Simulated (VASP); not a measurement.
# MgRh (Pmm2) in VASP: single point with LDA

Aim: the single point of MgRh with LDA.

Everything below comes from runs of VASP 6.6.1. Logs are shortened: lines on timing, memory, paths and dates and some standing lists are left out, and cuts for length are marked.

## 1. The cell of the first run

The structure is orthorhombic, space group Pmm2 (No. 25). Conventional cell: a = 2.940 Å, b = 3.100 Å, c = 3.100 Å, α = 90.00°, β = 90.00°, γ = 90.00°. Mg (site symmetry mm2) has 8 Rh at 2.60 to 2.68 Å and 2 Mg at 2.94 Å as nearest neighbours. Rh (site symmetry mm2) has 8 Mg at 2.60 to 2.68 Å and 2 Rh at 2.94 Å as nearest neighbours.

## 2. Single point, LDA (mode 4 frozen in at -0.056 Å, strain +e along z and -e/2 along x and y -0.0350)

Contents of INCAR:

```
ALGO = Normal
EDIFF = 1E-6
ENCUT = 520
GGA = CA
ISIF = 2
ISMEAR = 0
LASPH = True
LCHARG = False
LREAL = False
LWAVE = False
NBANDS = 16
NELM = 100
PREC = Accurate
SIGMA = 0.15
```

Contents of KPOINTS:

```
k-points
0
Gamma
  14 14 14
```

Contents of POSCAR:

```
MgRh
1.0
    3.1004608346      0.0000000000      0.0000000000
    0.0000000000      3.1004608346      0.0000000000
    0.0000000000      0.0000000000      2.9404861970
Mg Rh
1 1
Direct
   -0.0183779132      0.0000000000      0.0000000000
    0.5043406349      0.5000000000      0.5000000000
```

Potentials or basis: VASP PAW LDA potentials, release 64 (Mg, Rh_pv).

On the command line:

```sh
> cat potpaw_LDA.64/Mg/POTCAR potpaw_LDA.64/Rh_pv/POTCAR > POTCAR
> mpirun -np 1 vasp_std > vasp.out
```

OUTCAR:

```text
EDIFF = 1E-6
   ENCUT = 520
   GGA = CA
   ISIF = 2
   ISMEAR = 0
   LASPH = True
   LREAL = False
   NELM = 100
   PREC = Accurate

 ion  position               nearest neighbor table
   1  0.982  0.000  0.000-   2 2.60   2 2.60   2 2.60   2 2.60   2 2.68   2 2.68   2 2.68   2 2.68

   2  0.504  0.500  0.500-   1 2.60   1 2.60   1 2.60   1 2.60   1 2.68   1 2.68   1 2.68   1 2.68

  LATTYP: Found a simple tetragonal cell.
 ALAT       =     3.1004608346
 C/A-ratio  =     0.9484029484

  Lattice vectors:

 A1 = (   3.1004608346,   0.0000000000,   0.0000000000)
 A2 = (   0.0000000000,   3.1004608346,   0.0000000000)
 A3 = (   0.0000000000,   0.0000000000,   2.9404861970)

Analysis of symmetry for initial positions (statically):
=====================================================================
 Subroutine PRICEL returns:
 Original cell was already a primitive cell.

 Routine SETGRP: Setting up the symmetry group for a
 simple tetragonal supercell.

 Subroutine GETGRP returns: Found  4 space group operations
 (whereof  4 operations were pure point group operations)
 out of a pool of 16 trial point group operations.

The static configuration has the point symmetry C_2v.

Analysis of symmetry for dynamics (positions and initial velocities):
=====================================================================
 Subroutine PRICEL returns:
 Original cell was already a primitive cell.

 Routine SETGRP: Setting up the symmetry group for a
 simple tetragonal supercell.

 Subroutine GETGRP returns: Found  4 space group operations
 (whereof  4 operations were pure point group operations)
 out of a pool of 16 trial point group operations.

The dynamic configuration has the point symmetry C_2v.

 Subroutine INISYM returns: Found  4 space group operations
 (whereof  4 operations are pure point group operations),
 and found     1 'primitive' translations

----------------------------------------------------------------------------------------

                                     Primitive cell

  volume of cell :      28.2665

  direct lattice vectors                    reciprocal lattice vectors
     3.100460835  0.000000000  0.000000000     0.322532699  0.000000000  0.000000000
     0.000000000  3.100460835  0.000000000     0.000000000  0.322532699  0.000000000
     0.000000000  0.000000000  2.940486197     0.000000000  0.000000000  0.340079814

  length of vectors
     3.100460835  3.100460835  2.940486197     0.322532699  0.322532699  0.340079814

  position of ions in fractional coordinates (direct lattice)
     0.981622087  0.000000000  0.000000000
     0.504340635  0.500000000  0.500000000

  ion indices of the primitive-cell ions
   primitive index   ion index
                 1           1
                 2           2

----------------------------------------------------------------------------------------

 KPOINTS: k-points

Automatic generation of k-mesh.
 Grid dimensions read from file:
 generate k-points for:   14   14   14

 Generating k-lattice:

  Cartesian coordinates                     Fractional coordinates (reciprocal lattice)
     0.023038050  0.000000000  0.000000000     0.071428571  0.000000000  0.000000000
     0.000000000  0.023038050  0.000000000     0.000000000  0.071428571  0.000000000
     0.000000000  0.000000000  0.024291415     0.000000000  0.000000000  0.071428571

  Length of vectors
     0.023038050  0.023038050  0.024291415

  Shift w.r.t. Gamma in fractional coordinates (k-lattice)
     0.000000000  0.000000000  0.000000000

 Subroutine IBZKPT returns following result:
 ===========================================

 Found    512 irreducible k-points:

 Following reciprocal coordinates:
            Coordinates               Weight
  0.000000  0.000000  0.000000      1.000000
  0.071429  0.000000  0.000000      2.000000
  0.000000  0.071429  0.000000      2.000000
  0.142857  0.000000  0.000000      2.000000
  0.000000  0.142857  0.000000      2.000000
  0.214286  0.000000  0.000000      2.000000
[... 16 lines left out ...]
  0.357143  0.071429  0.000000      4.000000
 -0.071429  0.357143  0.000000      4.000000
 [... further k-points ...]
   k-points           NKPTS =    512   k-points in BZ     NKDIM =    512   number of bands    NBANDS=     16
   number of dos      NEDOS =    301   number of ions     NIONS =      2
   total plane-waves  NPLWV =  13824
   dimension x,y,z NGX =    24 NGY =   24 NGZ =   24
   dimension x,y,z NGXF=    48 NGYF=   48 NGZF=   48
   ions per type =               1   1
   NGX,Y,Z   is equivalent  to a cutoff of  12.87, 12.87, 13.57 a.u.
   NGXF,Y,Z  is equivalent  to a cutoff of  25.74, 25.74, 27.14 a.u.
 SYSTEM =  unknown system
   PREC   = accura    normal or accurate (medium, high low for compatibility)
   ISTART =      0    job   : 0-new  1-cont  2-samecut
   ICHARG =      2    charge: 1-file 2-atom 10-const
   ISPIN  =      1    spin polarized calculation?
   LNONCOLLINEAR =      F non collinear calculations
   LSORBIT =      F    spin-orbit coupling
   LASPH  =      T    aspherical Exc in radial PAW
   ENCUT  =  520.0 eV  38.22 Ry    6.18 a.u.   5.76  5.76  5.47*2*pi/ulx,y,z
   NELM   =    100;   NELMIN=  2; NELMDL= -5     # of ELM steps
   EDIFF  = 0.1E-05   stopping-criterion for ELM
   LREAL  =      F    real-space projection
   EDIFFG = 0.1E-04   stopping-criterion for IOM
   NSW    =      0    number of steps for IOM
   IBRION =     -1    ionic relax: 0-MD 1-quasi-New 2-CG
   NFREE  =      0    steps in history (QN), initial steepest desc. (CG)
   ISIF   =      2    stress and relaxation
   ISYM   =      2    0-nonsym 1-usesym 2-fastsym
   POTIM  = 0.5000    time-step for ionic-motion
   TEBEG  =    0.0;   TEEND  =   0.0 temperature during run
   PSTRESS=    0.0 pullay stress
   NELECT =      17.0000    total number of electrons
   NUPDOWN=      -1.0000    fix difference up-down
   EMIN   =  10.00;   EMAX   =-10.00  energy-range for DOS
   EFERMI =   0.00;   METHOD = LEGACY
   ISMEAR =     0;   SIGMA  =   0.15  broadening in eV -4-tet -1-fermi 0-gaus
   EFERMI_NEDOS =   21; number of points for ismear=-14 and -15
   IALGO  =     38    algorithm
   IMIX   =      4    mixing-type and parameters
     AMIX     =   0.40;   BMIX     =  1.00
     AMIX_MAG =   1.60;   BMIX_MAG =  1.00
  volume/ion in A,a.u.               =      14.13        95.38
  Fermi-wavevector in a.u.,A,eV,Ry     =   1.381870  2.611356 25.981213  1.909565
  Thomas-Fermi vector in A             =   2.506614
   LORBIT       =      0    0 simple, 1 ext, 2 COOP (PROOUT), +10 PAW based schemes
   GGA     = CA    functional components
   LHFCALC =     F    Hartree Fock is set to
   AEXX    =    0.0000 exact exchange contribution
   IVDW    =     0    specifies the selected vdW correction
   LEPSILON=     F    determine dielectric tensor
   LRPA    =     F    only Hartree local field effects (RPA)
 non-spin polarized calculation
 Gauss-broadening in eV      SIGMA  =   0.15
  energy-cutoff  :      520.00
  volume of cell :       28.27
 maximum number of plane-waves:       778
   NGX = 11   NGY = 11   NGZ = 11

 number of electron      17.0000004 magnetization

 Free energy of the ion-electron system (eV)
  ---------------------------------------------------
  ext. energy  EPLUGINS =         0.00000000
  ---------------------------------------------------
  free energy    TOTEN  =       -11.48330201 eV

  energy without entropy =      -11.46916537  energy(sigma->0) =      -11.47623369

 E-fermi :   7.0756     XC(G=0): -12.2525

 val. band max:        7.0664527281   @ k =   0.3571   0.3571   0.2143
 cond. band min:       7.0868419727   @ k =   0.3571   0.0000   0.0000
 fundamental gap:      0.0203892446
 Fermi energy:         7.0755988705

 k-point     1 :       0.0000    0.0000    0.0000
  band No.  band energies     occupation
      1     -37.9437      2.00000
      2     -37.9424      2.00000
      3     -37.8928      2.00000
      4      -0.1733      2.00000
      5       3.8901      2.00000
      6       3.9301      2.00000
[... 8 lines left out ...]
     15      24.6888      0.00000
     16      27.3841      0.00000

 k-point     2 :       0.0714    0.0000    0.0000
  band No.  band energies     occupation
      1     -37.9471      2.00000
      2     -37.9433      2.00000
      3     -37.8925      2.00000
      4      -0.0822      2.00000
      5       3.9132      2.00000
      6       3.9691      2.00000
[... 8 lines left out ...]
     15      24.9137      0.00000
     16      27.0400      0.00000

 k-point     3 :       0.0000    0.0714    0.0000
  band No.  band energies     occupation
      1     -37.9485      2.00000
      2     -37.9420      2.00000
      3     -37.8925      2.00000
      4      -0.0821      2.00000
      5       3.9143      2.00000
      6       3.9680      2.00000
[... 8 lines left out ...]
     15      24.9142      0.00000
     16      27.0368      0.00000

 k-point     4 :       0.1429    0.0000    0.0000
  band No.  band energies     occupation
      1     -37.9605      2.00000
      2     -37.9423      2.00000
      3     -37.8915      2.00000
      4       0.1857      2.00000
      5       3.9761      2.00000
      6       4.0797      2.00000
[... 8 lines left out ...]
     15      25.6219      0.00000
     16      26.2279      0.00000
[... 324 lines left out ...]
 k-point    22 :      -0.0714    0.2857    0.0000
  band No.  band energies     occupation
      1     -38.0019      2.00000
      2     -37.9426      2.00000
      3     -37.8883      2.00000
      4       1.2538      2.00000
      5       4.1950      2.00000
      6       4.4143      2.00000
[... 8 lines left out ...]
     15      23.7490      0.00000
     16      25.5307      0.00000

 k-point    23 :       0.3571    0.0714    0.0000
  band No.  band energies     occupation
      1     -38.0196      2.00000
      2     -37.9425      2.00000
      3     -37.8869      2.00000
      4       1.8754      2.00000
      5       4.2784      2.00000
      6       4.4512      2.00000
[... 8 lines left out ...]
     15      22.9660      0.00000
     16      24.5566      0.00000

 k-point    24 :      -0.0714    0.3571    0.0000
  band No.  band energies     occupation
      1     -38.0210      2.00000
      2     -37.9412      2.00000
      3     -37.8869      2.00000
      4       1.8778      2.00000
      5       4.2788      2.00000
      6       4.4527      2.00000
[... 8 lines left out ...]
     15      23.0530      0.00000
     16      24.5674      0.00000

 [... further k-points ...]

------------------------ aborting loop because EDIFF is reached ----------------------------------------

  FORCE on cell =-STRESS in cart. coord.  units (eV):
  Direction    XX          YY          ZZ          XY          YZ          ZX
  --------------------------------------------------------------------------------------
  -------------------------------------------------------------------------------------
  Total       -0.3019634     -0.2453516      0.7104590      0.0000000      0.0000000      0.0000000
  in kB      -17.1156433    -13.9068193     40.2696580      0.0000000      0.0000000      0.0000000
  external PRESSURE =       3.0823985 kB  Pullay stress =       0.0000000 kB

 VOLUME and BASIS-vectors are now :
 -----------------------------------------------------------------------------
  energy-cutoff  :      520.00
  volume of cell :       28.27
      direct lattice vectors                 reciprocal lattice vectors
     3.100460835  0.000000000  0.000000000     0.322532699  0.000000000  0.000000000
     0.000000000  3.100460835  0.000000000     0.000000000  0.322532699  0.000000000
     0.000000000  0.000000000  2.940486197     0.000000000  0.000000000  0.340079814

 POSITION                                       TOTAL-FORCE (eV/Angst)
 -----------------------------------------------------------------------------------
      3.04348      0.00000      0.00000         0.451619      0.000000      0.000000
      1.56369      1.55023      1.47024        -0.451619      0.000000      0.000000
 -----------------------------------------------------------------------------------
    total drift:                               -0.000172      0.000000      0.000001

  FREE ENERGIE OF THE ION-ELECTRON SYSTEM (eV)
  ---------------------------------------------------
  free  energy   TOTEN  =       -11.4833020053 eV

  energy  without entropy=      -11.4691653713  energy(sigma->0) =      -11.47623369
```

Wall time 2.4 min (1 thread of AMD EPYC 7R43 (Zen 3), shared host); peak memory 0.29 GiB.

Results:

* Free energy: -11.4833 eV
* Pressure: 0.3 GPa
* Largest force: 0.452 eV/Å
* Band gap on the k mesh: none (metal or under the smearing width)

Forces on the atoms (eV/Å):
```
Mg   0.452  0.000  0.000
Rh  -0.452  0.000  0.000
```
